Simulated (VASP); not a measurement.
## BaCuC with LDA: from relaxation to properties

What structure does BaCuC take at this level, and what are its properties? The steps: rough relaxation of the start cell, relaxing cell and atoms (LDA), single point with fields (LDA), bands along the symmetry lines (LDA), total and projected DOS (LDA), bands along the symmetry lines (HSE06) and bands along the symmetry lines (LDA + SOC). The cell is invented: it takes the structure of a Materials Project entry for BaCuGe (space group 187 there), with some of its atoms replaced by other elements, volume scaled by an estimate. It may not be a known or stable phase.

Program: VASP 6.6.1. Level of theory: LDA; plane waves and PAW (Ba_sv, Cu, C), in the first sound run; inputs show where later runs differ. Results are calculated unless marked as measured.

### 1. Set-up

Before any relaxation, the start is as follows. The structure is hexagonal, space group P-6m2 (No. 187). Conventional cell: a = 4.236 Å, b = 4.236 Å, c = 5.047 Å, α = 90.00°, β = 90.00°, γ = 120.00°. Nearest to Ba lie 6 C at 3.51 Å and 6 Cu at 3.51 Å. Cu has 3 C at 2.45 Å and 6 Ba at 3.51 Å nearest. Nearest to C lie 3 Cu at 2.45 Å and 6 Ba at 3.51 Å. It derives from BaCuGe. it takes the structure of a Materials Project entry for BaCuGe (space group 187 there), with some of its atoms replaced by other elements, volume scaled by an estimate. Farther neighbours are not listed.

Coordinates:

```xyz
3
Lattice="4.2357 0.0000 0.0000 -2.1179 3.6683 0.0000 0.0000 0.0000 5.0472" Properties=species:S:1:pos:R:3 pbc="T T T"
Ba    0.0000    0.0000    0.0000
Cu    0.0000    2.4455    2.5236
C     2.1179    1.2228    2.5236
```

### 2. Rough relaxation of the start cell

The start is only an estimate, so a cheap relaxation brings it near a minimum before any careful run. LDA, the lowest rung, knows the local density alone.

INCAR reads:

```
SYSTEM = BaCuC
PREC = Normal
ENCUT = 520
EDIFF = 1E-05
NELM = 60
ISMEAR = -1
SIGMA = 0.05
LREAL = .FALSE.
ALGO = Fast
GGA = CA
NBANDS = 18
LASPH = .TRUE.
LORBIT = 11
LWAVE = .FALSE.
LCHARG = .FALSE.
IBRION = 2
NSW = 40
ISIF = 3
EDIFFG = -0.04
```

POSCAR reads:

```
BaCuC
1.0
    4.2357450000      0.0000000000      0.0000000000
   -2.1178730000      3.6682630000      0.0000000000
    0.0000000000      0.0000000000      5.0472000000
Ba Cu C
1 1 1
Direct
    0.0000000000      0.0000000000      0.0000000000
    0.3333333300      0.6666666700      0.5000000000
    0.6666666700      0.3333333300      0.5000000000
```

KPOINTS reads:

```
Automatic mesh
0
Gamma
5 5 3
0 0 0
```

The projector-augmented-wave data sets are Ba_sv, Cu and C (LDA family, release 64).

Started as:

```bash
> mpirun -np 1 vasp_std
```

The log of the run:

```text
[banner, memory and clock lines left out]
running    1 mpi-ranks, on    1 nodes
 distrk:  each k-point on    1 cores,    1 groups
 distr:  one band on    1 cores,    1 groups

 POSCAR found type information on POSCAR BaCuC
 POSCAR found :  3 types and       3 ions
 LDA part: xc-table for (Slater(with rela. corr.)+CA(PZ))
 , standard interpolation
 POSCAR, INCAR and KPOINTS ok, starting setup
 FFT: planning ... GRIDC
 FFT: planning ... GRID_SOFT
 FFT: planning ... GRID
 WAVECAR not read
 entering main loop
       N       E                     dE             d eps       ncg     rms          rms(c)
DAV:   1     0.173746919134E+03    0.17375E+03   -0.10791E+04   360   0.142E+03
DAV:   2     0.613703298751E+00   -0.17313E+03   -0.16647E+03   392   0.295E+02
DAV:   3    -0.153518639998E+02   -0.15966E+02   -0.15342E+02   504   0.987E+01
DAV:   4    -0.163360895371E+02   -0.98423E+00   -0.97165E+00   568   0.210E+01
DAV:   5    -0.163674910874E+02   -0.31402E-01   -0.31312E-01   496   0.323E+00    0.163E+01
RMM:   6    -0.215326241613E+02   -0.51651E+01   -0.72083E+01   408   0.109E+02    0.163E+01
RMM:   7    -0.139537114648E+02    0.75789E+01   -0.26123E+01   390   0.659E+01    0.557E+00
RMM:   8    -0.133936401837E+02    0.56007E+00   -0.24978E+00   401   0.191E+01    0.266E+00
RMM:   9    -0.132972689087E+02    0.96371E-01   -0.78354E-01   416   0.402E+00    0.183E+00
RMM:  10    -0.132953347955E+02    0.19341E-02   -0.57107E-01   437   0.821E+00    0.135E+00
RMM:  11    -0.133018451891E+02   -0.65104E-02   -0.11548E-01   457   0.171E+00    0.155E+00
RMM:  12    -0.132615156483E+02    0.40330E-01   -0.47523E-02   378   0.262E+00    0.343E-01
RMM:  13    -0.132610001538E+02    0.51549E-03   -0.34289E-02   414   0.828E-01    0.751E-02
RMM:  14    -0.132610997040E+02   -0.99550E-04   -0.49141E-03   452   0.494E-01    0.629E-02
RMM:  15    -0.132611749542E+02   -0.75250E-04   -0.15848E-03   456   0.198E-01    0.506E-02
RMM:  16    -0.132612009705E+02   -0.26016E-04   -0.57193E-04   448   0.110E-01    0.342E-02
RMM:  17    -0.132612164907E+02   -0.15520E-04   -0.31900E-04   409   0.814E-02    0.216E-02
RMM:  18    -0.132612220433E+02   -0.55525E-05   -0.17552E-04   402   0.565E-02    0.641E-03
RMM:  19    -0.132612341178E+02   -0.12074E-04   -0.12899E-04   333   0.415E-02    0.656E-03
RMM:  20    -0.132612407148E+02   -0.65970E-05   -0.73445E-05   309   0.388E-02
   1 F= -.13261241E+02 E0= -.13247714E+02  d E =-.132612E+02
 curvature:   0.00 expect dE= 0.000E+00 dE for cont linesearch  0.000E+00
 trial: gam= 0.00000 g(F)=  0.772E-45 g(S)=  0.244E+01 ort = 0.000E+00 (trialstep = 0.100E+01)
 search vector abs. value=  0.244E+01
 bond charge predicted
       N       E                     dE             d eps       ncg     rms          rms(c)
DAV:   1    -0.936428350380E+02   -0.80382E+02   -0.94819E+02   394   0.415E+02    0.924E+01
RMM:   2     0.135116207786E+03    0.22876E+03    0.10182E+03   547   0.866E+02    0.181E+01
RMM:   3     0.191040708570E+03    0.55925E+02    0.30175E+02   500   0.311E+02    0.435E+01
RMM:   4     0.242481096296E+03    0.51440E+02    0.44272E+01   523   0.195E+02    0.372E+01
RMM:   5     0.277831171539E+03    0.35350E+02   -0.76424E+01   535   0.976E+01    0.355E+01
RMM:   6     0.267523228345E+03   -0.10308E+02   -0.65729E+01   578   0.503E+01    0.445E+01
RMM:   7     0.284846777644E+03    0.17324E+02   -0.65602E+01   534   0.551E+01    0.683E+01
RMM:   8     0.288494438150E+03    0.36477E+01   -0.82344E+01   561   0.527E+01    0.137E+02
RMM:   9     0.283762726120E+03   -0.47317E+01   -0.46851E+01   603   0.349E+01    0.227E+02
RMM:  10     0.267066229517E+03   -0.16696E+02   -0.12882E+02   581   0.694E+01    0.420E+02
RMM:  11     0.261088870778E+03   -0.59774E+01   -0.36668E+01   606   0.424E+01    0.501E+02
RMM:  12     0.261574995387E+03    0.48612E+00    0.22113E+00   611   0.350E+01    0.533E+02
RMM:  13     0.262591808293E+03    0.10168E+01    0.32580E-01   605   0.280E+01    0.553E+02
RMM:  14     0.264565972830E+03    0.19742E+01    0.13190E+00   601   0.250E+01    0.556E+02
RMM:  15     0.262606126350E+03   -0.19598E+01   -0.51569E+00   601   0.227E+01    0.555E+02
RMM:  16     0.262930312958E+03    0.32419E+00    0.83801E-01   605   0.211E+01    0.559E+02
RMM:  17     0.252988630286E+03   -0.99417E+01   -0.10933E+01   602   0.287E+01    0.605E+02
RMM:  18     0.256217888577E+03    0.32293E+01    0.25693E+00   594   0.219E+01    0.606E+02
RMM:  19     0.268226457976E+03    0.12009E+02   -0.23176E-01   574   0.248E+01    0.565E+02
RMM:  20     0.266383619258E+03   -0.18428E+01   -0.20050E+00   589   0.182E+01    0.569E+02
RMM:  21     0.262151978029E+03   -0.42316E+01   -0.53570E+00   581   0.185E+01    0.574E+02
RMM:  22     0.260740998492E+03   -0.14110E+01   -0.73849E+00   579   0.192E+01    0.542E+02
RMM:  23     0.254642354074E+03   -0.60986E+01   -0.69570E+00   589   0.195E+01    0.535E+02
RMM:  24     0.248474194037E+03   -0.61682E+01   -0.69458E+00   608   0.201E+01    0.536E+02
RMM:  25     0.241119829299E+03   -0.73544E+01   -0.10509E+01   598   0.226E+01    0.494E+02
RMM:  26     0.241116088767E+03   -0.37405E-02    0.48420E-01   598   0.189E+01    0.481E+02
RMM:  27     0.261514827516E+03    0.20399E+02   -0.13502E+01   604   0.318E+01    0.317E+02
RMM:  28     0.262479477125E+03    0.96465E+00   -0.46444E+00   608   0.206E+01    0.272E+02
RMM:  29     0.266883076632E+03    0.44036E+01   -0.12533E+00   606   0.194E+01    0.237E+02
RMM:  30     0.270114914111E+03    0.32318E+01   -0.26429E+00   604   0.177E+01    0.202E+02
[...]
RMM:  49     0.291678493370E+03    0.16874E-01    0.17352E-01   583   0.943E+00    0.930E+01
RMM:  50     0.291589243641E+03   -0.89250E-01    0.38952E-01   596   0.896E+00    0.114E+02
RMM:  51     0.291558625927E+03   -0.30618E-01    0.84525E-01   607   0.817E+00    0.130E+02
RMM:  52     0.291480495294E+03   -0.78131E-01    0.24505E-02   592   0.790E+00    0.138E+02
RMM:  53     0.291445560624E+03   -0.34935E-01   -0.11723E-01   596   0.708E+00    0.143E+02
RMM:  54     0.291462788196E+03    0.17228E-01    0.72265E-02   591   0.657E+00    0.147E+02
RMM:  55     0.291449125685E+03   -0.13663E-01   -0.50189E-02   599   0.626E+00    0.151E+02
RMM:  56     0.291557650007E+03    0.10852E+00    0.29761E-01   580   0.622E+00    0.150E+02
RMM:  57     0.291891075687E+03    0.33343E+00    0.70757E-01   600   0.672E+00    0.142E+02
RMM:  58     0.291959073827E+03    0.67998E-01    0.23011E-01   605   0.614E+00    0.143E+02
RMM:  59     0.291999309020E+03    0.40235E-01    0.17981E-01   550   0.583E+00    0.145E+02
RMM:  60     0.292158593639E+03    0.15928E+00    0.38877E-01   595   0.604E+00
|                                                                             |
|           W    W    AA    RRRRR   N    N  II  N    N   GGGG   !!!           |
|           W    W   A  A   R    R  NN   N  II  NN   N  G    G  !!!           |
|           W    W  A    A  R    R  N N  N  II  N N  N  G       !!!           |
|           W WW W  AAAAAA  RRRRR   N  N N  II  N  N N  G  GGG   !            |
|           WW  WW  A    A  R   R   N   NN  II  N   NN  G    G                |
|           W    W  A    A  R    R  N    N  II  N    N   GGGG   !!!           |
|                                                                             |
|     The electronic self-consistency was not achieved in the given           |
|     number of steps (NELM). The forces and other quantities evaluated       |
|     might not be reliable so examine the results carefully. If you find     |
|     spurious results, we suggest increasing NELM, if you were close to      |
|     convergence or switching to a different ALGO or adjusting the           |
|     density mixing parameters otherwise.                                    |
|                                                                             |

   2 F= 0.29215859E+03 E0= 0.29216477E+03  d E =0.305420E+03
[...]
|     The electronic self-consistency was not achieved in the given           |
[... from here on, the cycles between the ionic steps are left out ...]
   3 F= -.11894474E+02 E0= -.11890921E+02  d E =0.136677E+01
   4 F= -.14032057E+02 E0= -.14019482E+02  d E =-.770816E+00
   5 F= -.14686583E+02 E0= -.14674454E+02  d E =-.142534E+01
   6 F= -.14933340E+02 E0= -.14921057E+02  d E =-.167210E+01
   7 F= -.15029351E+02 E0= -.15016977E+02  d E =-.176811E+01
   8 F= -.15069380E+02 E0= -.15056959E+02  d E =-.180814E+01
   9 F= -.15087251E+02 E0= -.15074811E+02  d E =-.182601E+01
  10 F= -.15151812E+02 E0= -.15139351E+02  d E =-.645608E-01
  11 F= -.15186393E+02 E0= -.15173289E+02  d E =-.991418E-01
  12 F= -.15157373E+02 E0= -.15142293E+02  d E =-.701220E-01
  13 F= -.15192128E+02 E0= -.15178405E+02  d E =-.104878E+00
  14 F= -.15191996E+02 E0= -.15178353E+02  d E =-.104746E+00
  15 F= -.15193957E+02 E0= -.15180435E+02  d E =-.196024E-02
  16 F= -.15194128E+02 E0= -.15180585E+02  d E =-.213185E-02
 curvature:  -0.43 expect dE=-0.269E-03 dE for cont linesearch -0.827E-04
 ZBRENT: interpolating
 opt :   0.8137  next Energy=   -15.194207 (dE=-0.221E-02)
 bond charge predicted
       N       E                     dE             d eps       ncg     rms          rms(c)
DAV:   1    -0.151952898528E+02   -0.11626E-02   -0.25220E-02   392   0.288E+00    0.299E-01
RMM:   2    -0.151953483151E+02   -0.58462E-04   -0.10611E-02   364   0.153E+00    0.266E-01
RMM:   3    -0.151941275050E+02    0.12208E-02   -0.34817E-03   368   0.980E-01    0.863E-02
RMM:   4    -0.151940402812E+02    0.87224E-04   -0.41220E-04   409   0.218E-01    0.154E-02
RMM:   5    -0.151940504359E+02   -0.10155E-04   -0.14294E-04   351   0.112E-01    0.171E-02
RMM:   6    -0.151940510073E+02   -0.57141E-06   -0.19657E-05   274   0.383E-02
  17 F= -.15194051E+02 E0= -.15180486E+02  d E =-.205452E-02
 curvature:  -0.41 expect dE=-0.435E-04 dE for cont linesearch -0.182E-04
 trial: gam=-0.05252 g(F)=  0.380E-43 g(S)=  0.107E-03 ort = 0.423E-03 (trialstep = 0.119E+01)
 search vector abs. value=  0.736E-04
 reached required accuracy - stopping structural energy minimisation
```

It took 3.2 min on 1 MPI rank of AMD EPYC 7R43, shared host; peak memory 0.13 GiB.

The logs omit lines about the potential files and the build; timing stands in the text.

OUTCAR, selected parts (step 2):

```text
ion  position               nearest neighbor table
   1  0.000  0.000  0.000-   2 3.51   2 3.51   2 3.51   2 3.51   2 3.51   2 3.51
   2  0.333  0.667  0.500-   1 3.51   1 3.51   1 3.51   1 3.51   1 3.51   1 3.51
   3  0.667  0.333  0.500-

  LATTYP: Found a hexagonal cell.
 ALAT       =     4.2357450000
 C/A-ratio  =     1.1915731471

 Subroutine GETGRP returns: Found 12 space group operations
 (whereof 12 operations were pure point group operations)

The static configuration has the point symmetry D_3h.

 Found     10 irreducible k-points:

   k-points           NKPTS =     10   k-points in BZ     NKDIM =     10   number of bands    NBANDS=     18

   dimension x,y,z NGX =    24 NGY =   24 NGZ =   28
   dimension x,y,z NGXF=    48 NGYF=   48 NGZF=   56

   ENCUT  =  520.0 eV  38.22 Ry    6.18 a.u.   7.88  7.88  9.38*2*pi/ulx,y,z

   NELECT =      25.0000    total number of electrons

 k-points in reciprocal lattice and weights: Automatic mesh
   0.00000000  0.00000000  0.00000000       0.013
   0.20000000  0.00000000  0.00000000       0.080
   0.40000000  0.00000000  0.00000000       0.080
   0.20000000  0.20000000  0.00000000       0.080
   0.40000000  0.20000000  0.00000000       0.080
   0.00000000  0.00000000  0.33333333       0.027
   0.20000000  0.00000000  0.33333333       0.160
   0.40000000  0.00000000  0.33333333       0.160
   0.20000000  0.20000000  0.33333333       0.160
   0.40000000  0.20000000  0.33333333       0.160

 average (electrostatic) potential at core
       1 -33.5449       2 -67.4220       3 -53.6533

 E-fermi :   4.8307

 k-point     1 :       0.0000    0.0000    0.0000
  band No.  band energies     occupation
    ...
      7       0.7030      2.00000
      8       1.3643      2.00000
      9       1.7668      2.00000
     10       1.7668      2.00000
     11       4.6354      1.96051
     12       5.4732      0.00001
     13       6.0394      0.00000
     14       6.0394      0.00000
     15       8.0678      0.00000
     16       9.2311      0.00000
    ...

 k-point     2 :       0.2000    0.0000    0.0000
  band No.  band energies     occupation
    ...
      8       1.5671      2.00000
      9       1.6569      2.00000
     10       1.7249      2.00000
     11       4.1666      2.00000
     12       4.3869      1.99972
     13       5.7765      0.00000
     14       6.2925      0.00000
     15       8.3703      0.00000
     16       9.7728      0.00000
     17       9.9165      0.00000
    ...

 k-point     3 :       0.4000    0.0000    0.0000
  band No.  band energies     occupation
    ...
      8       1.4052      2.00000
      9       1.6572      2.00000
     10       1.6589      2.00000
     11       2.5710      2.00000
     12       3.8444      2.00000
     13       4.9145      0.31533
     14       5.5884      0.00000
     15       8.5629      0.00000
     16      10.5106      0.00000
     17      10.6259      0.00000
    ...

  Total        0.0362160      0.0362160     -0.0634847     -0.0000000      0.0000000      0.0000000
  in kB        1.1432878      1.1432879     -2.0041222     -0.0000001      0.0000000      0.0000000
  external PRESSURE =       0.0941512 kB  Pullay stress =       0.0000000 kB

  energy-cutoff  :      520.00
  volume of cell :       50.75
      direct lattice vectors                 reciprocal lattice vectors
     3.591015957  0.000000072 -0.000000000     0.278472722  0.160776328 -0.000000000
    -1.795508340  3.109911144  0.000000000    -0.000000006  0.321552592 -0.000000000
     0.000000000  0.000000000  4.544541223     0.000000000 -0.000000000  0.220044214

 POSITION                                       TOTAL-FORCE (eV/Angst)
 -----------------------------------------------------------------------------------
     -0.00000      0.00000      0.00000        -0.000000      0.000000     -0.000000
     -0.00000      2.07327      2.27227         0.000000     -0.000000      0.000000
      1.79551      1.03664      2.27227        -0.000000      0.000000     -0.000000
 -----------------------------------------------------------------------------------
    total drift:                                0.000003     -0.000001     -0.000000

  FREE ENERGIE OF THE ION-ELECTRON SYSTEM (eV)
  ---------------------------------------------------
  free  energy   TOTEN  =       -15.1940510073 eV

  energy  without entropy=      -15.1669200766  energy(sigma->0) =      -15.18048554

 reached required accuracy - stopping structural energy minimisation

 total charge
# of ion       s       p       d       tot
------------------------------------------
    1        2.040   5.555   0.548   8.142
    2        0.542   0.437   9.119  10.097
    3        0.870   1.321   0.000   2.191
--------------------------------------------------
tot          3.451   7.312   9.667  20.431

[... 3 further parts left out ...]
```

CONTCAR:

```
BaCuC
   1.00000000000000
     3.5910159573301739    0.0000000721401350   -0.0000000000000000
    -1.7955083400841505    3.1099111435239406    0.0000000000000000
     0.0000000000000000    0.0000000000000000    4.5445412231245719
  Ba              Cu              C
     1     1     1
Direct
     0.0000000000000000    0.0000000000000000    0.0000000000000000
     0.3333333300000021    0.6666666699999979    0.5000000000000000
     0.6666666699999979    0.3333333300000021    0.5000000000000000
```

This run has no spin polarisation. Its electron count is odd, so without a moment it is a metal by construction. The k-mesh is coarse for a metal. Harder data sets than Ba_sv exist (the GW ones), and pressures, volumes and forces can shift noticeably with them. This relaxation is a rough one on cheap settings, only to bring the start near its minimum. After so large a change of volume the plane waves of the start cell no longer fit, so the final stress carries a basis-set error. The run keeps the 12 symmetry operations of its start, so it cannot find a distortion of lower symmetry.

Relaxation path:

```csv
step,energy less that of the first step (eV),largest force (eV/Å),pressure (GPa),volume (Å³)
1,0.0000,0.0000,-14.52,78.42
2,305.4198,0.0000,84.24,54.49
3,1.3668,0.0000,-12.72,73.26
4,-0.7708,0.0000,-14.04,69.88
5,-1.4253,0.0000,-12.01,61.87
6,-1.6721,0.0000,-9.08,58.10
7,-1.7681,0.0000,-7.27,56.27
8,-1.8081,0.0000,-6.27,55.37
9,-1.8260,0.0000,-5.79,54.93
10,-1.8906,0.0000,-4.20,53.39
11,-1.9252,0.0000,-1.95,51.89
12,-1.8961,0.0000,3.51,48.95
13,-1.9309,0.0000,-0.40,51.09
14,-1.9308,0.0000,-0.77,51.17
15,-1.9327,0.0000,0.48,50.51
16,-1.9329,0.0000,0.35,50.66
17,-1.9328,0.0000,0.01,50.75
```

```csv
cell as run,before,after,change
a (Å),4.236,3.591,-15.2 %
b (Å),4.236,3.591,-15.2 %
c (Å),5.047,4.545,-10.0 %
volume (Å³/atom),26.14,16.92,-35.3 %
```

Final coordinates:

```xyz
3
Lattice="3.5910 0.0000 0.0000 -1.7955 3.1099 0.0000 0.0000 0.0000 4.5445" Properties=species:S:1:pos:R:3 pbc="T T T"
Ba    0.0000    0.0000    0.0000
Cu    0.0000    2.0733    2.2723
C     1.7955    1.0366    2.2723
```

This step gave:

- electrons: 25
- bands: 18
- irreducible k-points: 10
- symmetry operations: 12
- free energy (TOTEN): -15.19 eV
- energy at zero smearing: -15.18 eV
- Fermi energy: 4.831 eV
- pressure: 0.009415 GPa
- metallic: yes
- SCF cycles over all ionic steps: 307

It ends with forces that vanish by symmetry and a pressure of 0.01 GPa.

(Continued in part 2 of 4.)

[Lines on the potential files, build, host, timing and source positions are cut from VASP's logs without a mark.]

[Logs are printed without paths, hosts, clocks, repeated set-up lines and the standing remarks that a program may print on its own settings, such as how far it seeks lower states.]

[Hosts, paths, dates, database ids (printed as entryN), source tags and the programs' standing remarks are cut or masked in the printed files.]

[A measured line is paired with the nearest computed mode of its activity, which favours agreement.]

[In band tables of VASP the shares of atoms and orbitals are scaled to a sum of 1 inside the atoms' spheres.]
